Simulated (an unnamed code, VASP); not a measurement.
# Cross-check of AlGa8N9 (Al0.1Ga0.9N, wurtzite) between VASP and the unnamed code, part 2 of 2

Wanted: the spread between two codes on one cell, functional and k mesh. The cell is invented: As first built, before any earlier steps moved the atoms or strained the cell (in the runner's words): 3x3x2 conventional cells of the GaN type (72 atoms: 36 N, 4 Al, 32 Ga); Ga/Al share their sites, the best of 600 random draws by like-pair counts in two shells; start lattice by linear mixing of the end members' cells; atoms moved at random by 0.02 A. It may not be a known or stable phase. The structure shown is the end of the unnamed-code relaxation below.

VASP 6.6.1 and the unnamed code.

So far: Set-up; the unnamed code: relaxation, PBE with D3(BJ).

## (3) VASP: single point, PBE with D3(BJ)

Level of this step: PBE with D3(BJ); plane waves and PAW (N, Al, Ga_d); invented cell (VASP).

The same cell, functional and mesh now go to VASP, with its own data sets.

Lines of VASP's logs that name or quote its potential files are left out.

INCAR

```
SYSTEM = AlGa8N9
PREC = Accurate
ENCUT = 600
EDIFF = 1E-06
NELM = 120
ISMEAR = 0
SIGMA = 0.01
LREAL = Auto
ALGO = Normal
GGA = PE
IVDW = 12
NBANDS = 360
LORBIT = 11
LWAVE = .FALSE.
LCHARG = .FALSE.
ISIF = 2
LASPH = .TRUE.
GGA_COMPAT = .FALSE.
EFERMI = MIDGAP
KPAR = 8
```

POSCAR

```
AlGa8N9
1.0
    9.5588590000      0.0003950000      0.0001540000
   -4.7790940000      8.2780240000      0.0001250000
    0.0001720000      0.0002480000     10.3723350000
N Al Ga
36 4 32
Direct
    0.1112900000      0.2224500000      0.1867800000
    0.2218600000      0.1107500000      0.4379300000
    0.1139800000      0.2277600000      0.6893000000
    0.2223900000      0.1109400000      0.9375400000
    0.1116300000      0.5557800000      0.1870600000
    0.2226700000      0.4444500000      0.4372900000
    0.1139700000      0.5525400000      0.6889500000
    0.2223200000      0.4443700000      0.9319000000
    0.1110300000      0.8882800000      0.1871600000
    0.2279600000      0.7805300000      0.4400500000
    0.1056200000      0.8858600000      0.6893100000
    0.2227300000      0.7779000000      0.9363600000
    0.4447700000      0.2220500000      0.1881500000
    0.5525600000      0.1049100000      0.4395000000
    0.4446600000      0.2222900000      0.6875400000
    0.5554500000      0.1106300000      0.9367200000
    0.4446400000      0.5561500000      0.1861100000
    0.5554700000      0.4449400000      0.4383900000
    0.4415700000      0.5582800000      0.6908200000
    0.5555600000      0.4442900000      0.9374400000
    0.4446300000      0.8884100000      0.1865700000
    0.5530000000      0.7803200000      0.4395000000
    0.4474300000      0.8858700000      0.6835500000
    0.5554300000      0.7779600000      0.9307600000
    0.7775400000      0.2218900000      0.1880900000
    0.8889700000      0.1102500000      0.4381800000
    0.7780800000      0.2221900000      0.6873400000
    0.8888900000      0.1109400000      0.9373600000
    0.7779600000      0.5558000000      0.1868800000
    0.8892000000      0.4446800000      0.4380400000
    0.7806300000      0.5609400000      0.6893500000
    0.8890000000      0.4442800000      0.9375400000
    0.7771500000      0.8881400000      0.1861600000
    0.8888300000      0.7780000000      0.4375700000
    0.7749400000      0.8829800000      0.6909800000
    0.8890700000      0.7777700000      0.9319900000
    0.2231900000      0.4451200000      0.7484000000
    0.4447800000      0.8884800000      0.4996400000
    0.5552300000      0.7773500000      0.7470200000
    0.8882200000      0.7777900000      0.7485300000
    0.1116900000      0.2231500000      0.9978500000
    0.2219400000      0.1108100000      0.2489400000
    0.1114300000      0.2225600000      0.5001300000
    0.2214900000      0.1108700000      0.7489600000
    0.1119600000      0.5553200000      0.9978100000
    0.2226700000      0.4445600000      0.2488200000
    0.1122300000      0.5560400000      0.4999400000
    0.1103800000      0.8880500000      0.9979000000
    0.2228700000      0.7778800000      0.2499900000
    0.1114200000      0.8884200000      0.5000100000
    0.2233300000      0.7773800000      0.7475400000
    0.4447100000      0.2219700000      0.9990700000
    0.5551900000      0.1100600000      0.2500700000
    0.4445700000      0.2213300000      0.4989300000
    0.5551600000      0.1091600000      0.7479500000
    0.4442000000      0.5564300000      0.9966400000
    0.5556500000      0.4449500000      0.2489200000
    0.4442400000      0.5565900000      0.5009800000
    0.5555900000      0.4459900000      0.7488300000
    0.4450200000      0.8881700000      0.9978200000
    0.5555000000      0.7777300000      0.2499400000
    0.7775600000      0.2219000000      0.9990200000
    0.8889300000      0.1104200000      0.2488800000
    0.7769700000      0.2212500000      0.4988800000
    0.8890100000      0.1100400000      0.7487600000
    0.7783600000      0.5564800000      0.9979100000
    0.8891700000      0.4447100000      0.2489100000
    0.7780900000      0.5559900000      0.5002400000
    0.8898300000      0.4451700000      0.7488800000
    0.7768800000      0.8875600000      0.9966900000
    0.8887400000      0.7777900000      0.2489300000
    0.7766900000      0.8880400000      0.5010000000
```

KPOINTS

```
Automatic mesh
0
Gamma
2 2 2
0 0 0
```

PAW data sets: N, Al and Ga_d (PBE family, release 64).

On the command line:

```console
$ mpirun -np 8 vasp_std
```

Numbers of over 12 decimals in the logs are rounded to 6 here.

Output:

```text
[banner, memory and clock lines left out]
running    8 mpi-ranks, on    1 nodes
[...]
|                                                                             |
|           W    W    AA    RRRRR   N    N  II  N    N   GGGG   !!!           |
|           W    W   A  A   R    R  NN   N  II  NN   N  G    G  !!!           |
|           W    W  A    A  R    R  N N  N  II  N N  N  G       !!!           |
|           W WW W  AAAAAA  RRRRR   N  N N  II  N  N N  G  GGG   !            |
|           WW  WW  A    A  R   R   N   NN  II  N   NN  G    G                |
|           W    W  A    A  R    R  N    N  II  N    N   GGGG   !!!           |
|                                                                             |
|     For optimal performance we recommend to set                             |
|       NCORE = 2 up to number-of-cores-per-socket                            |
|     NCORE specifies how many cores store one orbital (NPAR=cpu/NCORE).      |
|     This setting can greatly improve the performance of VASP for DFT.       |
[...]
|                                                                             |
|     Suggested SOLUTIONS:                                                    |
|      ) Refine the lattice parameters of your structure,                     |
|      ) and/or try changing SYMPREC.                                         |
|                                                                             |

 LDA part: xc-table for (Slater+PW92), standard interpolation
 POSCAR, INCAR and KPOINTS ok, starting setup
[...]
entering main loop
       N       E                     dE             d eps       ncg     rms          rms(c)
DAV:   1     0.124384043918E+05    0.12438E+05   -0.22834E+05  5792   0.332E+03
DAV:   2     0.284431877465E+04   -0.95941E+04   -0.91104E+04  5760   0.976E+02
DAV:   3    -0.197254349917E+02   -0.28640E+04   -0.26731E+04  6840   0.345E+02
DAV:   4    -0.463227032900E+03   -0.44350E+03   -0.43118E+03  6200   0.133E+02
[...]
DAV:  17    -0.448440373838E+03   -0.30245E-06   -0.46776E-05  7368   0.458E-02    0.660E-03
DAV:  18    -0.448440376838E+03   -0.30005E-05   -0.31390E-05  8096   0.251E-02    0.480E-03
DAV:  19    -0.448440377418E+03   -0.57988E-06   -0.76313E-06  5296   0.232E-02
   1 F= -.46669796E+03 E0= -.46669796E+03  d E =0.000000E+00
```

Parts of OUTCAR (step 3):

```text
 POSITION                                       TOTAL-FORCE (eV/Angst)
 -----------------------------------------------------------------------------------
      0.00073      1.84154      1.93739         0.001107      0.000026      0.000788
      1.59152      0.91699      4.54240        -0.000279     -0.001049     -0.000767
      0.00115      1.88562      7.14970         0.000715      0.026424      0.004956
      1.59576      0.91868      9.72453         0.000731     -0.000527      0.000537
     -1.58904      4.60085      1.94034        -0.000113     -0.000578      0.001393
      0.00448      3.67936      4.53581        -0.000980     -0.000191     -0.001633
     -1.55110      4.57416      7.14611         0.021832     -0.012410      0.004661
      0.00160      3.67882      9.66607        -0.000435     -0.000643     -0.026071
     -3.18382      7.35329      1.94141        -0.001079     -0.001454      0.001609
     -1.55111      6.46145      4.56448         0.021242      0.013407      0.008559
     -3.22388      7.33338      7.14988        -0.023220     -0.012748      0.004524
     -1.58845      6.43980      9.71237         0.000225      0.000473     -0.000272
      3.19033      1.83836      1.95165         0.001028      0.000148      0.000485
      4.78054      0.86877      4.55874        -0.000966     -0.026540      0.008392
[...]
-----------------------------------------------------------------------------------
    total drift:                                0.000424     -0.001185     -0.025966

  FREE ENERGIE OF THE ION-ELECTRON SYSTEM (eV)
  ---------------------------------------------------
  free  energy   TOTEN  =      -466.6979561063 eV

  energy  without entropy=     -466.6979561063  energy(sigma->0) =     -466.69795611
```

The run ends at a pressure of -0.16 GPa, with forces up to 0.033 eV/Å.

## (4) Side by side

Known differences besides the potentials themselves: fixed occupations in the unnamed code, narrow Gaussian smearing in VASP; the cutoff is 420 eV in the unnamed code and 600 eV in VASP (PREC = Accurate, projectors in real space). Total energies have different zeros and are not compared.

Compared:

| quantity | unnamed code | VASP | difference |
| --- | --- | --- | --- |
| pressure (GPa) | -0.03 | -0.16 | +0.12 |
| gap on the k mesh (eV) | 2.070 | 2.078 | -0.007 |

The largest component of a force difference here is 20 meV/Å. A gap on the mesh is an upper bound, since the band edges may lie between its points.

## (5) Summary of results

```yaml
difference_in_gap_on_the_k_mesh_single_point_pbe_with_d3_bj: -0.0073 eV
```

In words: The difference in gap on the k mesh is -0.0073 eV (single point, PBE with D3(BJ)), within the 0.08 eV picked in this series as the mark of a large difference. 1 further pair of this series is not shown here. Such differences can come from data sets, numerical settings and the points named under the comparisons, not from the functional's error against experiment.

[Lines on the potential files, build, host, timing and source positions are cut from VASP's logs without a mark.]

[Logs are printed without paths, hosts, clocks, repeated set-up lines and the standing remarks that a program may print on its own settings, such as how far it seeks lower states.]

[Hosts, paths, dates, database ids (printed as entryN), source tags and the programs' standing remarks are cut or masked in the printed files.]

[VASP runs that did not converge can be left out without a line of their own.]
